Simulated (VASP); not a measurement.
# CSO (R3m) in VASP: notebook, part 3 of 3

VASP 6.6.1. The steps go on from the part before.

**4. Dielectric tensor, rev-vdW-DF2**

INCAR

```
SYSTEM = CSO
AGGAC    = 0.0          
ALGO     = Normal         ! electronic algorithm
EDIFF    = 1E-8           ! SCF threshold, eV
ENCUT    = 600            ! plane-wave cutoff, eV
GGA      = MK             ! functional
ISIF     = 2              ! what is computed and relaxed
ISMEAR   = 0              ! smearing method
KPAR     = 2            
LASPH    = .TRUE.         ! aspherical terms in the spheres
LCHARG   = .FALSE.        ! write CHGCAR
LEPSILON = .TRUE.         ! dielectric tensor by DFPT
LREAL    = .FALSE.        ! projectors in reciprocal space
LUSE_VDW = .TRUE.       
LWAVE    = .FALSE.        ! write WAVECAR
NELM     = 80             ! most SCF steps
PARAM1   = 0.1234       
PARAM2   = 0.711357     
PREC     = Accurate       ! precision mode
SIGMA    = 0.03           ! smearing width, eV
ZAB_VDW  = -1.8867
```

KPOINTS

```
k-points
0
G
  11 11 11
  0 0 0
```

POSCAR

```
CSO                                     
1.0
    2.7871630487      1.6091693366      1.8667042162
   -2.7871630487      1.6091693366      1.8667042162
    0.0000000000     -3.2183386729      1.8667042162
  C               S               O             
     1     1     1
Direct
     0.7991858535745472    0.7991858535745472    0.7991858535745472
     0.5218008737497332    0.5218008737497332    0.5218008737497332
     0.0092132726757175    0.0092132726757175    0.0092132726757105
```

Potentials or basis: VASP PAW PBE potentials, release 64 (C, S, O).

On the command line:

```bash
cat potpaw_PBE.64/C/POTCAR potpaw_PBE.64/S/POTCAR potpaw_PBE.64/O/POTCAR > POTCAR
mpirun -np 2 vasp_std > vasp.out
```

OUTCAR:

```text
SYSTEM = CSO
   EDIFF = 1E-8
   ENCUT = 600
   GGA = MK
   ISIF = 2
   ISMEAR = 0
   LASPH = .TRUE.
   LEPSILON = .TRUE.
   LREAL = .FALSE.
   NELM = 80
   PREC = Accurate

 ion  position               nearest neighbor table
   1  0.799  0.799  0.799-   3 1.18   2 1.55
   2  0.522  0.522  0.522-   1 1.55
   3  0.009  0.009  0.009-   1 1.18

  LATTYP: Found a trigonal (rhomboedric) cell.
 ALAT       =     3.7205226037
 COS(alpha) =    -0.1223979172

  Lattice vectors:

 A1 = (   2.7871630487,   1.6091693366,   1.8667042162)
 A2 = (  -2.7871630487,   1.6091693366,   1.8667042162)
 A3 = (   0.0000000000,  -3.2183386729,   1.8667042162)

Analysis of symmetry for initial positions (statically):
=====================================================================
 Subroutine PRICEL returns:
 Original cell was already a primitive cell.

 Routine SETGRP: Setting up the symmetry group for a
 trigonal (rhombohedral) supercell.

 Subroutine GETGRP returns: Found  6 space group operations
 (whereof  6 operations were pure point group operations)
 out of a pool of 12 trial point group operations.

The static configuration has the point symmetry C_3v.

Analysis of symmetry for dynamics (positions and initial velocities):
=====================================================================
 Subroutine PRICEL returns:
 Original cell was already a primitive cell.

 Routine SETGRP: Setting up the symmetry group for a
 trigonal (rhombohedral) supercell.

 Subroutine GETGRP returns: Found  6 space group operations
 (whereof  6 operations were pure point group operations)
 out of a pool of 12 trial point group operations.

The dynamic configuration has the point symmetry C_3v.

 Subroutine INISYM returns: Found  6 space group operations
 (whereof  6 operations are pure point group operations),
 and found     1 'primitive' translations

----------------------------------------------------------------------------------------

                                     Primitive cell

  volume of cell :      50.2332

  direct lattice vectors                    reciprocal lattice vectors
     2.787163049  1.609169337  1.866704216     0.179393882  0.103573106  0.178567837
    -2.787163049  1.609169337  1.866704216    -0.179393882  0.103573106  0.178567837
     0.000000000 -3.218338673  1.866704216     0.000000000 -0.207146213  0.178567837

  length of vectors
     3.720522604  3.720522604  3.720522604     0.273488621  0.273488621  0.273488621

  position of ions in fractional coordinates (direct lattice)
     0.799185854  0.799185854  0.799185854
     0.521800874  0.521800874  0.521800874
     0.009213273  0.009213273  0.009213273

  ion indices of the primitive-cell ions
   primitive index   ion index
[... 486 lines left out ...]

 [... further k-points ...]

  FORCE on cell =-STRESS in cart. coord.  units (eV):
  Direction    XX          YY          ZZ          XY          YZ          ZX
  --------------------------------------------------------------------------------------
  -------------------------------------------------------------------------------------
  Total        0.8473502      0.8473502      0.8493990      0.0000000      0.0000000      0.0000000
  in kB       27.0260524     27.0260524     27.0914003      0.0000000      0.0000000      0.0000000
  external PRESSURE =      27.0478350 kB  Pullay stress =       0.0000000 kB

 VOLUME and BASIS-vectors are now :
 -----------------------------------------------------------------------------
  energy-cutoff  :      600.00
  volume of cell :       50.23
      direct lattice vectors                 reciprocal lattice vectors
     2.787163049  1.609169337  1.866704216     0.179393882  0.103573106  0.178567837
    -2.787163049  1.609169337  1.866704216    -0.179393882  0.103573106  0.178567837
     0.000000000 -3.218338673  1.866704216     0.000000000 -0.207146213  0.178567837

 POSITION                                       TOTAL-FORCE (eV/Angst)
 -----------------------------------------------------------------------------------
      0.00000      0.00000      4.47553         0.000000     -0.000000     -0.001360
      0.00000      0.00000      2.92214         0.000000      0.000000      0.000987
      0.00000      0.00000      0.05160         0.000000      0.000000      0.000373
 -----------------------------------------------------------------------------------
    total drift:                                0.000000      0.000000     -0.000087

  FREE ENERGIE OF THE ION-ELECTRON SYSTEM (eV)
  ---------------------------------------------------
  free  energy   TOTEN  =       -15.9698459948 eV

  energy  without entropy=      -15.9698459948  energy(sigma->0) =      -15.96984599

 HEAD OF MICROSCOPIC STATIC DIELECTRIC TENSOR (INDEPENDENT PARTICLE, excluding Hartree and local field effects)
 ------------------------------------------------------
           2.911972     0.000000     0.000000
           0.000000     2.911972     0.000000
          -0.000000     0.000000     7.164087
 ------------------------------------------------------

 Free energy of the ion-electron system (eV)
  ---------------------------------------------------
  ---------------------------------------------------
  free energy    TOTEN  =        -0.24348744 eV

  energy without entropy =       -0.24348744

------------------------ aborting loop because EDIFF is reached ----------------------------------------

Total vdW correction in eV:      2.8294275

--------------------------------------- Ionic step        2  -------------------------------------------

------------------------ aborting loop because EDIFF is reached ----------------------------------------

Total vdW correction in eV:      2.8294275

--------------------------------------- Ionic step        3  -------------------------------------------

 Free energy of the ion-electron system (eV)
  ---------------------------------------------------
  ---------------------------------------------------
  free energy    TOTEN  =        -0.50980599 eV

  energy without entropy =       -0.50980599

------------------------ aborting loop because EDIFF is reached ----------------------------------------

Total vdW correction in eV:      2.8294133

 PIEZOELECTRIC TENSOR FIELD DIRECTION 3  (e Angst)
 -----------------------------------------------------------------------------
    -0.42539  0.00000  0.00000           ( -0.32455  0.00000  0.00000)
     0.00000 -0.42539 -0.00000           (  0.00000 -0.32455 -0.00000)
     0.00000 -0.00000 -0.85719           (  0.00000 -0.00000 -0.35105)

 PIEZOELECTRIC TENSOR FIELD DIRECTION 3  (C/m^2)
 -----------------------------------------------------------------------------
    -0.13568  0.00000  0.00000
     0.00000 -0.13568 -0.00000
     0.00000 -0.00000 -0.27340

 MACROSCOPIC STATIC DIELECTRIC TENSOR (including local field effects in DFT)
 ------------------------------------------------------
           2.595545     0.000000     0.000000
           0.000000     2.595545     0.000000
           0.000000     0.000000     4.334726
 ------------------------------------------------------

 PIEZOELECTRIC TENSOR (including local field effects)  for field in x, y, z        (e  Angst)
          XX          YY          ZZ          XY          YZ          ZX
  --------------------------------------------------------------------------------
  x     0.00000     0.00000     0.00000     0.04668     0.00000    -0.03659
  y     0.04668    -0.04668    -0.00000     0.00000    -0.03659     0.00000
  z    -0.42539    -0.42539    -0.85719     0.00000    -0.00000     0.00000

 PIEZOELECTRIC TENSOR (including local field effects)  for field in x, y, z        (C/m^2)
          XX          YY          ZZ          XY          YZ          ZX
  --------------------------------------------------------------------------------
  x     0.00000     0.00000     0.00000     0.01489     0.00000    -0.01167
  y     0.01489    -0.01489    -0.00000     0.00000    -0.01167     0.00000
  z    -0.13568    -0.13568    -0.27340     0.00000    -0.00000     0.00000

 BORN EFFECTIVE CHARGES (including local field effects) (in |e|, cummulative output)
 ---------------------------------------------------------------------------------
 ion    1
    1     0.25754     0.00000     0.00000
    2     0.00000     0.25754     0.00000
    3     0.00000     0.00000     3.79325
 ion    2
    1     0.10515     0.00000     0.00000
    2     0.00000     0.10515    -0.00000
    3     0.00000    -0.00000    -1.01026
 ion    3
    1    -0.36269     0.00000     0.00000
    2     0.00000    -0.36269    -0.00000
    3     0.00000    -0.00000    -2.78298
```

It took 9.3 min on 2 MPI ranks of AMD EPYC 9R45 (Zen 5), shared host; peak memory 1.3 GiB.

What came out:

```yaml
Band_gap_on_the_k_mesh: 4.11 eV, indirect (least direct gap 4.25 eV)
Electronic_dielectric_tensor_diagonal: 2.60, 2.60, 4.33
Born_charges_mean_of_the_diagonal: C +1.44; S -0.27; O -1.17 e
```

Levels at points of the mesh, in eV from the valence-band top:
```csv
k point,band 4,band 5,band 6,band 7,band 8,band 9,band 10,band 11,band 12
"(0.00, 0.00, 0.00)",-4.22,-4.22,-3.95,-0.41,-0.41,4.13,4.13,6.06,9.18
```

Electronic dielectric tensor:
```
2.60 0.00 0.00
0.00 2.60 0.00
0.00 0.00 4.33
```

Born effective charge tensors (e):
atom 1, C
```
0.26 0.00 0.00
0.00 0.26 0.00
0.00 0.00 3.79
```
atom 2, S
```
 0.11  0.00  0.00
 0.00  0.11  0.00
 0.00  0.00 -1.01
```
atom 3, O
```
-0.36  0.00  0.00
 0.00 -0.36  0.00
 0.00  0.00 -2.78
```

Caveat: the standard files for N, O and F lose accuracy on very short bonds; the PAW data sets were made with another functional, which shifts forces and pressure a little; an odd mesh through Γ misses points on the zone boundary, where band edges often lie.

**5. Phonons, r2SCAN**

This run uses another cell than the first one, of 15.81 Å³/atom, 0.945 times its volume.

POSCAR

```
CSO
1.0
    2.7246063991      1.5730522380      1.8448605821
   -2.7246063991      1.5730522380      1.8448605821
    0.0000000000     -3.1461044759      1.8448605820
  C               S               O
     1     1     1
Direct
     0.7992735543201378    0.7992735543201378    0.7992735543201378
     0.5206431690162872    0.5206431690162872    0.5206431690162870
     0.0102832766635728    0.0102832766635728    0.0102832766635728
```

INCAR.step1

```
SYSTEM = CSO
  PREC = Accurate
  ENCUT = 600
  EDIFF = 1E-8
  ISMEAR = 0
  SIGMA = 0.03
  LREAL = .False.
  LASPH = .True.
  NELM = 80
  ALGO = Normal
  ISIF = 3
  LWAVE = .False.
  LCHARG = .False.
  METAGGA = R2SCAN
  LMIXTAU = .True.
  PSTRESS = 50.0
  KPAR = 2
  IBRION = 2
  NSW = 40
  EDIFFG = -0.002
```

INCAR.step2

```
SYSTEM = CSO
  PREC = Accurate
  ENCUT = 600
  EDIFF = 1E-8
  ISMEAR = 0
  SIGMA = 0.03
  LREAL = .False.
  LASPH = .True.
  NELM = 80
  ALGO = Normal
  ISIF = 2
  LWAVE = .False.
  LCHARG = .False.
  METAGGA = R2SCAN
  LMIXTAU = .True.
  PSTRESS = 50.0
  KPAR = 2
  IBRION = 6
  NFREE = 2
  POTIM = 0.015
  NSW = 1
```

KPOINTS

```
regular mesh
0
Gamma
  7 7 7
  0 0 0
```

Potentials or basis: VASP PAW PBE potentials, release 64 (C, S, O).

On the command line:

```bash
cat potpaw_PBE.64/C/POTCAR potpaw_PBE.64/S/POTCAR potpaw_PBE.64/O/POTCAR > POTCAR
cp INCAR.step1 INCAR
mpirun -np 2 vasp_std > vasp.out
cp CONTCAR POSCAR
cp INCAR.step2 INCAR
mpirun -np 2 vasp_std > vasp.out
```

OUTCAR:

```text
SYSTEM = CSO
   PREC = Accurate
   ENCUT = 600
   EDIFF = 1E-8
   ISMEAR = 0
   LREAL = .False.
   LASPH = .True.
   NELM = 80
   ISIF = 2
   METAGGA = R2SCAN
   PSTRESS = 50.0
   IBRION = 6
   NFREE = 2
   POTIM = 0.015
   NSW = 1

 ion  position               nearest neighbor table
   1  0.799  0.799  0.799-   3 1.17   2 1.54
   2  0.521  0.521  0.521-   1 1.54
   3  0.010  0.010  0.010-   1 1.17

[... 808 lines left out ...]
  y     0.61466    -0.61466     0.00000     0.00000     0.09722     0.00000
  z     1.70299     1.70299    40.38727     0.00000     0.00000     0.00000

 INTERNAL STRAIN TENSOR FOR ION    3 for displacements in x,y,z  (eV/Angst):
          X           Y           Z          XY          YZ          ZX
  --------------------------------------------------------------------------------
  x    -0.00000    -0.00000     0.00000     0.75275     0.00000    -0.26963
  y     0.75275    -0.75275    -0.00000    -0.00000    -0.26959     0.00000
  z    -0.16150    -0.16150  -122.07965     0.00000    -0.00000     0.00000

 Eigenvectors and eigenvalues of the dynamical matrix
 ----------------------------------------------------

   1 f  =   61.555225 THz   386.762884 2PiTHz 2053.261285 cm-1   254.571840 meV
             X         Y         Z           dx          dy          dz
      0.000000  0.000000  4.422794    -0.000000    0.000000    0.824819
      0.000000  0.000000  2.880651     0.000000   -0.000000   -0.113529
      0.000000  0.000000  0.057196     0.000000   -0.000000   -0.553882
[... 43 lines left out ...]
   9 f/i=    0.001723 THz     0.010824 2PiTHz    0.057462 cm-1     0.007124 meV
             X         Y         Z           dx          dy          dz
      0.000000  0.000000  4.422794     0.025454    0.446324   -0.000000
      0.000000  0.000000  2.880651     0.041610    0.729606   -0.000000
      0.000000  0.000000  0.057196     0.029371    0.515003   -0.000000

 ELASTIC MODULI CONTR FROM IONIC RELAXATION (kBar)
 Direction    XX          YY          ZZ          XY          YZ          ZX
 --------------------------------------------------------------------------------
 XX         -34.8776     31.5787     68.5648     -0.0000      6.1441      0.0000
 YY          31.5787    -34.8776     68.5648      0.0000     -6.1441     -0.0000
 ZZ          68.5648     68.5648  -8669.9117     -0.0000     -0.0000      0.0000
 XY          -0.0000      0.0000     -0.0000    -33.2282      0.0000      6.1461
 YZ           6.1441     -6.1441     -0.0000      0.0000     -1.3185     -0.0000
 ZX           0.0000     -0.0000      0.0000      6.1461     -0.0000     -1.3193
 --------------------------------------------------------------------------------
```

OSZICAR.step1:

```text
N       E                     dE             d eps       ncg     rms          rms(c)
DAV:   1     0.621599034487E+02    0.62160E+02   -0.81876E+03  1056   0.134E+03
[... 92 lines left out ...]
DAV:   2    -0.252795775386E+02    0.18376E-05   -0.37425E-06  1220   0.221E-02    0.473E-03
DAV:   3    -0.252795770312E+02    0.50733E-06   -0.74347E-07  1088   0.847E-03    0.192E-03
DAV:   4    -0.252795769365E+02    0.94754E-07   -0.27945E-07  1064   0.597E-03    0.131E-03
DAV:   5    -0.252795769318E+02    0.46491E-08   -0.21446E-07  1064   0.636E-03    0.485E-04
DAV:   6    -0.252795770620E+02   -0.13017E-06   -0.11562E-07  1064   0.447E-03    0.248E-04
DAV:   7    -0.252795770764E+02   -0.14442E-07   -0.31291E-09   744   0.751E-04    0.108E-04
DAV:   8    -0.252795770854E+02   -0.89324E-08   -0.78207E-09   712   0.117E-03
  10 F= -.23798544E+02 E0= -.23798544E+02  d E =-.111368E-05
```

It took 13 min on 2 MPI ranks of Intel Xeon 6975P-C (Granite Rapids), shared host; peak memory 0.35 GiB.

What came out:

```
Highest phonon frequency at Γ, LO-TO splitting left out : 2053 cm⁻¹
```

The path:
```tsv
step	energy change (eV)	largest force (eV/Å)	pressure (GPa)	volume (Å³)
1	0.0000	0.0047	5.01	47.44
2	-0.0003	0.0302	4.95	47.45
3	0.0000	0.0021	5.00	47.44
4	0.0000	0.0027	5.00	47.44
5	-0.0002	0.0042	4.99	47.45
6	-0.0003	0.0073	4.99	47.45
7	-0.0003	0.0059	5.00	47.45
8	-0.0004	0.0025	5.00	47.45
9	-0.0006	0.0050	5.00	47.46
10	-0.0005	0.0006	5.00	47.46
```

Phonon frequencies in cm⁻¹ (negative: imaginary):
```
              q point                     frequencies
(0.000, 0.000, 0.000)  0 0 0 174 174 509 509 907 2053
```

Caveat: the standard files for N, O and F lose accuracy on very short bonds; the PAW data sets were made with another functional, which shifts forces and pressure a little.

**6. Overview**

| task | level | cell | k mesh | monkhorst-Pack mesh | by perturbation theory | gap on the mesh (eV) |
| --- | --- | --- | --- | --- | --- | --- |
| dielectric tensor | PBEsol | R3m, 16.74 Å³/atom | 11 × 11 × 11 | no | - | 4.14 |
| phonons | rev-vdW-DF2 | R3m, 16.74 Å³/atom | 7 × 7 × 7 | - | no | - |
| dielectric tensor | rev-vdW-DF2 | R3m, 16.74 Å³/atom | 11 × 11 × 11 | no | - | 4.11 |
| phonons | r2SCAN | R3m, 15.81 Å³/atom | 7 × 7 × 7 | - | no | - |

Alike in all rows: potentials or basis VASP PAW PBE potentials, release 64 (C, S, O); no spin polarisation; cutoff (eV) 600; smearing gaussian 0.03 eV.

Caveats: the standard files for N, O and F lose accuracy on very short bonds; the PAW data sets were made with another functional, which shifts forces and pressure a little; an odd mesh through Γ misses points on the zone boundary, where band edges often lie (some runs).

Absolute energies hang on the potentials; compare differences alone.
